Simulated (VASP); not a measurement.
# A VASP study of NiPS3 (PBEsol + D3(BJ) + U): structure first, properties next, part 2 of 7

What structure and properties does PBEsol + D3(BJ) + U give NiPS3, and how near are they to the measured ones? Left out of this account: 1 further run (relaxation: it shows nothing beyond the runs told). The start is a computed cell from the Materials Project.

VASP 6.6.1; PBEsol with D3(BJ), DFT+U (Ni d 4 eV), spin-polarised from a ferromagnetic start; plane waves and PAW (Ni, P, S).

So far: Set-up; Relaxing cell and atoms (PBEsol + D3(BJ) + U).

## (2) Relaxing cell and atoms (PBEsol + D3(BJ) + U) (continued)

From OUTCAR (step 2):

```text
ion  position               nearest neighbor table
   1  0.333  0.667  0.000-   5 2.43   6 2.43   9 2.44  10 2.44   7 2.44   8 2.44
   2  0.667  0.333  0.000-   9 2.43  10 2.43   5 2.44   6 2.44   7 2.44   8 2.44
   3  0.055  0.055  0.165-   5 2.06   9 2.06   8 2.06   4 2.18
   4  0.945  0.945  0.835-   6 2.06  10 2.06   7 2.06   3 2.18
   5  0.076  0.422  0.229-   3 2.06   1 2.43   2 2.44
   6  0.578  0.924  0.771-   4 2.06   1 2.43   2 2.44
   7  0.270  0.270  0.771-   4 2.06   2 2.44   1 2.44
   8  0.730  0.730  0.229-   3 2.06   2 2.44   1 2.44
   9  0.422  0.076  0.229-   3 2.06   2 2.43   1 2.44
  10  0.924  0.578  0.771-   4 2.06   2 2.43   1 2.44

  LATTYP: Found a base centered monoclinic cell.
 ALAT       =     5.8195500000
 B/A-ratio  =     1.7327872430
 C/A-ratio  =     1.1849623040
 COS(beta)  =    -0.2793426189

 Subroutine GETGRP returns: Found  4 space group operations
 (whereof  4 operations were pure point group operations)

The static configuration has the point symmetry C_2h.

 Found     33 irreducible k-points:

   k-points           NKPTS =     33   k-points in BZ     NKDIM =     33   number of bands    NBANDS=     48

   dimension x,y,z NGX =    40 NGY =   40 NGZ =   48
   dimension x,y,z NGXF=    80 NGYF=   80 NGZF=   96

   ENCUT  =  400.0 eV  29.40 Ry    5.42 a.u.   9.49  9.49 11.25*2*pi/ulx,y,z

   NELECT =      66.0000    total number of electrons

 k-points in reciprocal lattice and weights: Automatic mesh
   0.00000000  0.00000000  0.00000000       0.010
   0.20000000 -0.00000000  0.00000000       0.040
   0.40000000 -0.00000000  0.00000000       0.040
   0.20000000  0.20000000  0.00000000       0.020
   0.40000000  0.20000000  0.00000000       0.040
  -0.40000000  0.20000000 -0.00000000       0.040
  -0.20000000  0.20000000  0.00000000       0.020
   0.40000000  0.40000000  0.00000000       0.020
  -0.40000000  0.40000000  0.00000000       0.020
[...]
0.40000000  0.40000000  0.50000000       0.020
  -0.40000000  0.40000000  0.50000000       0.020

 Edisp (eV)   -2.90958

atom =   1  type =  1  l = 2

 onsite density matrix

spin component  1

  0.9651  0.0216  0.0000 -0.0000  0.0000
  0.0216  0.9874 -0.0000  0.0000 -0.0000
  0.0000 -0.0000  0.9595 -0.0000 -0.0001
 -0.0000  0.0000 -0.0000  0.9876 -0.0216
  0.0000 -0.0000 -0.0001 -0.0216  0.9651

spin component  2

  0.7623 -0.2828  0.0000 -0.0000 -0.0000
 -0.2828  0.4990  0.0000  0.0000  0.0000
  0.0000  0.0000  0.9525 -0.0007  0.0003
 -0.0000  0.0000 -0.0007  0.5041  0.2802
 -0.0000  0.0000  0.0003  0.2802  0.7638

 occupancies and eigenvectors

  o =  0.3187  v =  0.0000  0.0000  0.0000  0.0000  0.0000  0.5376  0.8432 -0.0000  0.0000  0.0000      0.0000  0.0000  0.0000  0.0000  0.0000  0.0000  0.0000  0.0000  0.0000  0.0000
  o =  0.3251  v =  0.0000  0.0000  0.0000  0.0000  0.0000  0.0000  0.0000  0.0012  0.8427 -0.5383      0.0000  0.0000  0.0000  0.0000  0.0000  0.0000  0.0000  0.0000  0.0000  0.0000
  o =  0.9426  v =  0.0000  0.0000  0.0000  0.0000  0.0000 -0.8432  0.5376 -0.0000  0.0000  0.0000      0.0000  0.0000  0.0000  0.0000  0.0000  0.0000  0.0000  0.0000  0.0000  0.0000
  o =  0.9428  v =  0.0000  0.0000  0.0000  0.0000  0.0000  0.0000 -0.0000  0.0097  0.5383  0.8427      0.0000  0.0000  0.0000  0.0000  0.0000  0.0000  0.0000  0.0000  0.0000  0.0000
  o =  0.9519  v = -0.8545  0.5194  0.0000 -0.0000  0.0000  0.0000  0.0000  0.0000  0.0000  0.0000      0.0000  0.0000  0.0000  0.0000  0.0000  0.0000  0.0000  0.0000  0.0000  0.0000
  o =  0.9520  v =  0.0000 -0.0000  0.0098  0.5184  0.8551  0.0000  0.0000  0.0000  0.0000  0.0000      0.0000  0.0000  0.0000  0.0000  0.0000  0.0000  0.0000  0.0000  0.0000  0.0000
  o =  0.9525  v =  0.0000  0.0000  0.0000  0.0000  0.0000  0.0000  0.0000  1.0000 -0.0063 -0.0075      0.0000  0.0000  0.0000  0.0000  0.0000  0.0000  0.0000  0.0000  0.0000  0.0000
  o =  0.9595  v =  0.0000 -0.0000  1.0000 -0.0058 -0.0079  0.0000  0.0000  0.0000  0.0000  0.0000      0.0000  0.0000  0.0000  0.0000  0.0000  0.0000  0.0000  0.0000  0.0000  0.0000
  o =  1.0006  v = -0.5194 -0.8545 -0.0000  0.0000 -0.0000  0.0000  0.0000  0.0000  0.0000  0.0000      0.0000  0.0000  0.0000  0.0000  0.0000  0.0000  0.0000  0.0000  0.0000  0.0000
  o =  1.0007  v =  0.0000 -0.0000 -0.0008 -0.8551  0.5184  0.0000  0.0000  0.0000  0.0000  0.0000      0.0000  0.0000  0.0000  0.0000  0.0000  0.0000  0.0000  0.0000  0.0000  0.0000

atom =   2  type =  1  l = 2

 onsite density matrix

spin component  1

spin component  2

 occupancies and eigenvectors

 average (electrostatic) potential at core
       1 -85.1681       2 -85.1681       3 -83.9632       4 -83.9632       5 -85.4722
       6 -85.4722       7 -85.5175       8 -85.5175       9 -85.4722      10 -85.4722

 E-fermi :   6.4419

 spin component 1
 k-point     1 :       0.0000    0.0000    0.0000
  band No.  band energies     occupation
    ...
     31       4.8062      1.00000
     32       5.0895      1.00000
     33       5.2154      1.00000
     34       5.8531      1.00000
     35       5.9161      1.00000
     36       8.7295      0.00000
     37       8.9730      0.00000
     38       9.2202      0.00000
     39       9.5119      0.00000
     40      10.1134      0.00000
    ...

 k-point     2 :       0.2000   -0.0000    0.0000
  band No.  band energies     occupation
    ...
     31       4.6748      1.00000
     32       5.0998      1.00000
     33       5.1348      1.00000
     34       5.3478      1.00000
     35       5.6942      1.00000
     36       9.0149      0.00000
     37       9.1569      0.00000
     38       9.5633      0.00000
     39       9.6275      0.00000
     40      10.0627      0.00000
    ...

 k-point     3 :       0.4000   -0.0000    0.0000
  band No.  band energies     occupation
    ...
     31       4.6117      1.00000
     32       4.8918      1.00000
     33       5.2526      1.00000
     34       5.5218      1.00000
     35       5.7550      1.00000
     36       8.7487      0.00000
     37       8.9006      0.00000
     38       9.3140      0.00000
     39       9.7778      0.00000
     40      10.1069      0.00000
    ...

 k-point     4 :       0.2000    0.2000    0.0000
  band No.  band energies     occupation
    ...
     31       4.5021      1.00000
     32       4.9769      1.00000
     33       5.3045      1.00000
     34       5.3949      1.00000
     35       5.6687      1.00000
     36       8.5578      0.00000
     37       8.8364      0.00000
     38       9.4814      0.00000
     39       9.7860      0.00000
     40      10.1512      0.00000
    ...

 k-point     5 :       0.4000    0.2000    0.0000
  band No.  band energies     occupation
    ...
     31       4.7418      1.00000
     32       5.0480      1.00000
     33       5.3171      1.00000
     34       5.5039      1.00000
     35       6.0138      1.00000
     36       8.1608      0.00000
     37       8.5702      0.00000
     38       9.1905      0.00000
     39       9.5081      0.00000
     40       9.6113      0.00000
    ...

 k-point     6 :      -0.4000    0.2000   -0.0000
  band No.  band energies     occupation
    ...
     31       4.5960      1.00000
     32       4.9470      1.00000
     33       5.4932      1.00000
     34       5.6464      1.00000
     35       5.7799      1.00000
     36       8.5237      0.00000
     37       8.8279      0.00000
     38       9.3912      0.00000
     39       9.6769      0.00000
     40       9.8513      0.00000
    ...

 Edisp (eV)   -2.90939

  Total      -0.02762    -0.02870    -0.07089     0.00000     0.00000    -0.01020
  in kB      -0.26205    -0.27228    -0.67250     0.00000     0.00000    -0.09676
  external pressure =       -0.40 kB  Pullay stress =        0.00 kB

  energy-cutoff  :      400.00
  volume of cell :      168.90
      direct lattice vectors                 reciprocal lattice vectors
     2.845595564 -4.928217360 -0.001682898     0.175742719 -0.101456564  0.055084675
     2.845595564  4.928217360 -0.001682898     0.175742719  0.101456564  0.055084675
    -1.887833434  0.000000000  6.022963411     0.000098210  0.000000000  0.166062009

 POSITION                                       TOTAL-FORCE (eV/Angst)
 -----------------------------------------------------------------------------------
      2.84560      1.64653     -0.00168        -0.000000      0.001141     -0.000000
      2.84560     -1.64653     -0.00168        -0.000000     -0.001141     -0.000000
      0.00918      0.00000      1.07824         0.003102     -0.000000     -0.007409
      3.79418      0.00000      4.94136        -0.003102     -0.000000      0.007409
      0.99861      1.72277      1.51698         0.003220     -0.000912      0.004508
      2.80474      1.72277      4.50262        -0.003220     -0.000912     -0.004508
      0.09394      0.00000      4.50247        -0.004919     -0.000000     -0.003704
      3.70942      0.00000      1.51713         0.004919     -0.000000      0.003704
      0.99861     -1.72277      1.51698         0.003220      0.000912      0.004508
      2.80474     -1.72277      4.50262        -0.003220      0.000912     -0.004508
 -----------------------------------------------------------------------------------
    total drift:                               -0.000000     -0.000000     -0.000000

  FREE ENERGIE OF THE ION-ELECTRON SYSTEM (eV)
  ---------------------------------------------------
  free  energy   TOTEN  =       -52.1127559997 eV

  energy  without entropy=      -52.1127559997  energy(sigma->0) =      -52.11275600

 reached required accuracy - stopping structural energy minimisation

 total charge
# of ion       s       p       d       tot
------------------------------------------
    1        0.388   0.457   8.319   9.165
    2        0.388   0.457   8.319   9.165
    3        0.994   1.445   0.000   2.439
    4        0.994   1.445   0.000   2.439
    5        1.357   2.342   0.000   3.699
    6        1.357   2.342   0.000   3.699
    7        1.354   2.345   0.000   3.699
    8        1.354   2.345   0.000   3.699
    9        1.357   2.342   0.000   3.699
   10        1.357   2.342   0.000   3.699
--------------------------------------------------
tot         10.899  17.863  16.639  45.400

 magnetization (x)
# of ion       s       p       d       tot
------------------------------------------
    1        0.002   0.002   1.383   1.387
    2        0.002   0.002   1.383   1.387
    3        0.001   0.010   0.000   0.011
    4        0.001   0.010   0.000   0.011
    5        0.011   0.106   0.000   0.117
    6        0.011   0.106   0.000   0.117
    7        0.012   0.106   0.000   0.118
    8        0.012   0.106   0.000   0.118
    9        0.011   0.106   0.000   0.117
   10        0.011   0.106   0.000   0.117
--------------------------------------------------
tot          0.077   0.659   2.766   3.502

[... 6 further parts left out ...]
```

The magnetic state follows from one typed start and may not be the lowest. Experiment finds antiferromagnetic order in this phase (below 156 K, arxiv:2004.05403), so this ferromagnetic run describes another state. The gap is read on the k-mesh alone, so it is an upper bound where the band edges lie off the mesh. Direct gaps are counted within one spin. The valence top and the conduction bottom belong to opposite spins. The PAW data sets were made with PBE, which is usual practice but a small mismatch for other functionals. After so large a change of volume the plane waves of the start cell no longer fit, so the final stress carries a basis-set error. The run keeps the 4 symmetry operations of its start, so it cannot find a distortion of lower symmetry.

The steps of the relaxation (22 of 25):

```csv
step,energy less that of the first step (eV),largest force (eV/Å),pressure (GPa),volume (Å³)
1,0.0000,0.3075,-4.03,194.29
2,-0.0548,0.8481,3.02,180.86
3,-0.1139,0.4241,-0.19,186.27
4,-0.1494,0.4494,-0.17,184.02
6,-0.1784,0.6186,-0.17,181.14
7,-0.2045,0.2142,-0.10,177.78
8,-0.2200,0.2000,-0.09,177.07
9,-0.2614,0.1632,0.00,174.91
10,-0.3147,0.2158,0.33,170.54
11,-0.2148,0.4252,2.00,161.60
12,-0.3190,0.1797,0.70,169.06
14,-0.3251,0.0697,-0.17,169.63
15,-0.3273,0.0068,-0.17,169.33
16,-0.3273,0.0086,-0.18,169.31
17,-0.3272,0.0375,0.22,168.66
18,-0.3274,0.0197,0.00,169.02
19,-0.3275,0.0252,0.03,168.91
20,-0.3275,0.0255,0.04,168.91
22,-0.3275,0.0102,-0.03,168.94
23,-0.3275,0.0199,0.01,168.87
24,-0.3276,0.0125,0.01,168.89
25,-0.3276,0.0080,-0.04,168.90
```

```csv
cell as run,before,after,change
a (Å),5.821,5.691,-2.2 %
b (Å),5.821,5.691,-2.2 %
c (Å),6.896,6.312,-8.5 %
α (°),98.03,98.62,+0.6 %
β (°),98.03,98.62,+0.6 %
γ (°),120.02,119.99,-0.0 %
volume (Å³/atom),19.43,16.89,-13.1 %
```

The atoms that moved most (Å, as changes of fractional coordinates times the final cell):

```csv
atom,dx,dy,dz,length
S6,-0.013,0.019,-0.137,0.139
S10,-0.013,-0.019,-0.137,0.139
S9,0.013,-0.019,0.137,0.139
S5,0.013,0.019,0.137,0.139
S8,-0.015,0.000,0.138,0.139
S7,0.015,0.000,-0.138,0.139
P3,0.006,0.000,0.085,0.086
P4,-0.006,0.000,-0.085,0.086
```

Final coordinates:

```cif
data_structure
_symmetry_space_group_name_H-M 'P 1'
_symmetry_Int_Tables_number 1
_cell_length_a 5.6908
_cell_length_b 5.6908
_cell_length_c 6.3119
_cell_angle_alpha 98.618
_cell_angle_beta 98.618
_cell_angle_gamma 119.995
_cell_volume 168.90
loop_
_atom_site_label
_atom_site_type_symbol
_atom_site_fract_x
_atom_site_fract_y
_atom_site_fract_z
_atom_site_occupancy
Ni1 Ni 0.33295 0.66705 0.00000 1
Ni2 Ni 0.66705 0.33295 0.00000 1
P3 P 0.06101 0.06101 0.17906 1
P4 P 0.93899 0.93899 0.82094 1
S5 S 0.08428 0.43385 0.25201 1
S6 S 0.56615 0.91572 0.74799 1
S7 S 0.26453 0.26453 0.74770 1
S8 S 0.73547 0.73547 0.25230 1
S9 S 0.43385 0.08428 0.25201 1
S10 S 0.91572 0.56615 0.74799 1
```

This step gave:

* electrons: 66
* bands: 48
* irreducible k-points: 33
* symmetry operations: 4
* free energy (TOTEN): -52.1128 eV
* Fermi energy: 6.442 eV
* pressure: -0.04023 GPa
* moment of the cell, from the last line of the log: 4 μB
* metallic: no
* valence top at k: 0.4, 0.4, 0.25
* conduction bottom at k: 0.2, 0.2, 0.5
* least direct gap on the k-mesh, within one spin: 1.804 eV
* SCF cycles over all ionic steps: 227
* gap on the k-mesh: 0.6763 eV

Spin moment in the PAW sphere by atom:

```csv
atom,spin moment in the PAW sphere (μB)
Ni1,1.39
Ni2,1.39
P3,0.01
P4,0.01
S5,0.12
S6,0.12
S7,0.12
S8,0.12
S9,0.12
S10,0.12
```

It ends with a largest force of 0.008 eV/Å and a pressure of -0.04 GPa.

Wall times in the study that this comes from, which may hold more runs than are used here (VASP, PBEsol+U+D3(BJ), spin-polarised, NiPS3, 10 atoms, cutoff 400 eV), all on 8 MPI ranks of Intel Xeon 6975P-C (Granite Rapids), shared host:

| run | k-mesh | runs | wall time |
| --- | --- | --- | --- |
| cell relaxation | 5×5×4 | 2 | 4.3 to 11 min each |
| SCF | 5×5×4 | 1 | 42 s |
| SCF and bands | 5×5×4 | 1 | 2.3 min |
| SCF and DOS | 7×7×6 | 1 | 1.7 min |
| SCF and optical response | 7×7×5 | 1 | 2.7 min |
| finite displacements | 5×5×4 | 1 | 17 min |

(Continued in part 3 of 7.)

[Lines on the potential files, build, host, timing and source positions are cut from VASP's logs without a mark.]

[Logs are printed without paths, hosts, clocks, repeated set-up lines and the standing remarks that a program may print on its own settings, such as how far it seeks lower states.]

[Hosts, paths, dates, database ids (printed as entryN), source tags and the programs' standing remarks are cut or masked in the printed files.]

[A measured line is paired with the nearest computed mode of its activity, which favours agreement.]

[In band tables of VASP the shares of atoms and orbitals are scaled to a sum of 1 inside the atoms' spheres.]
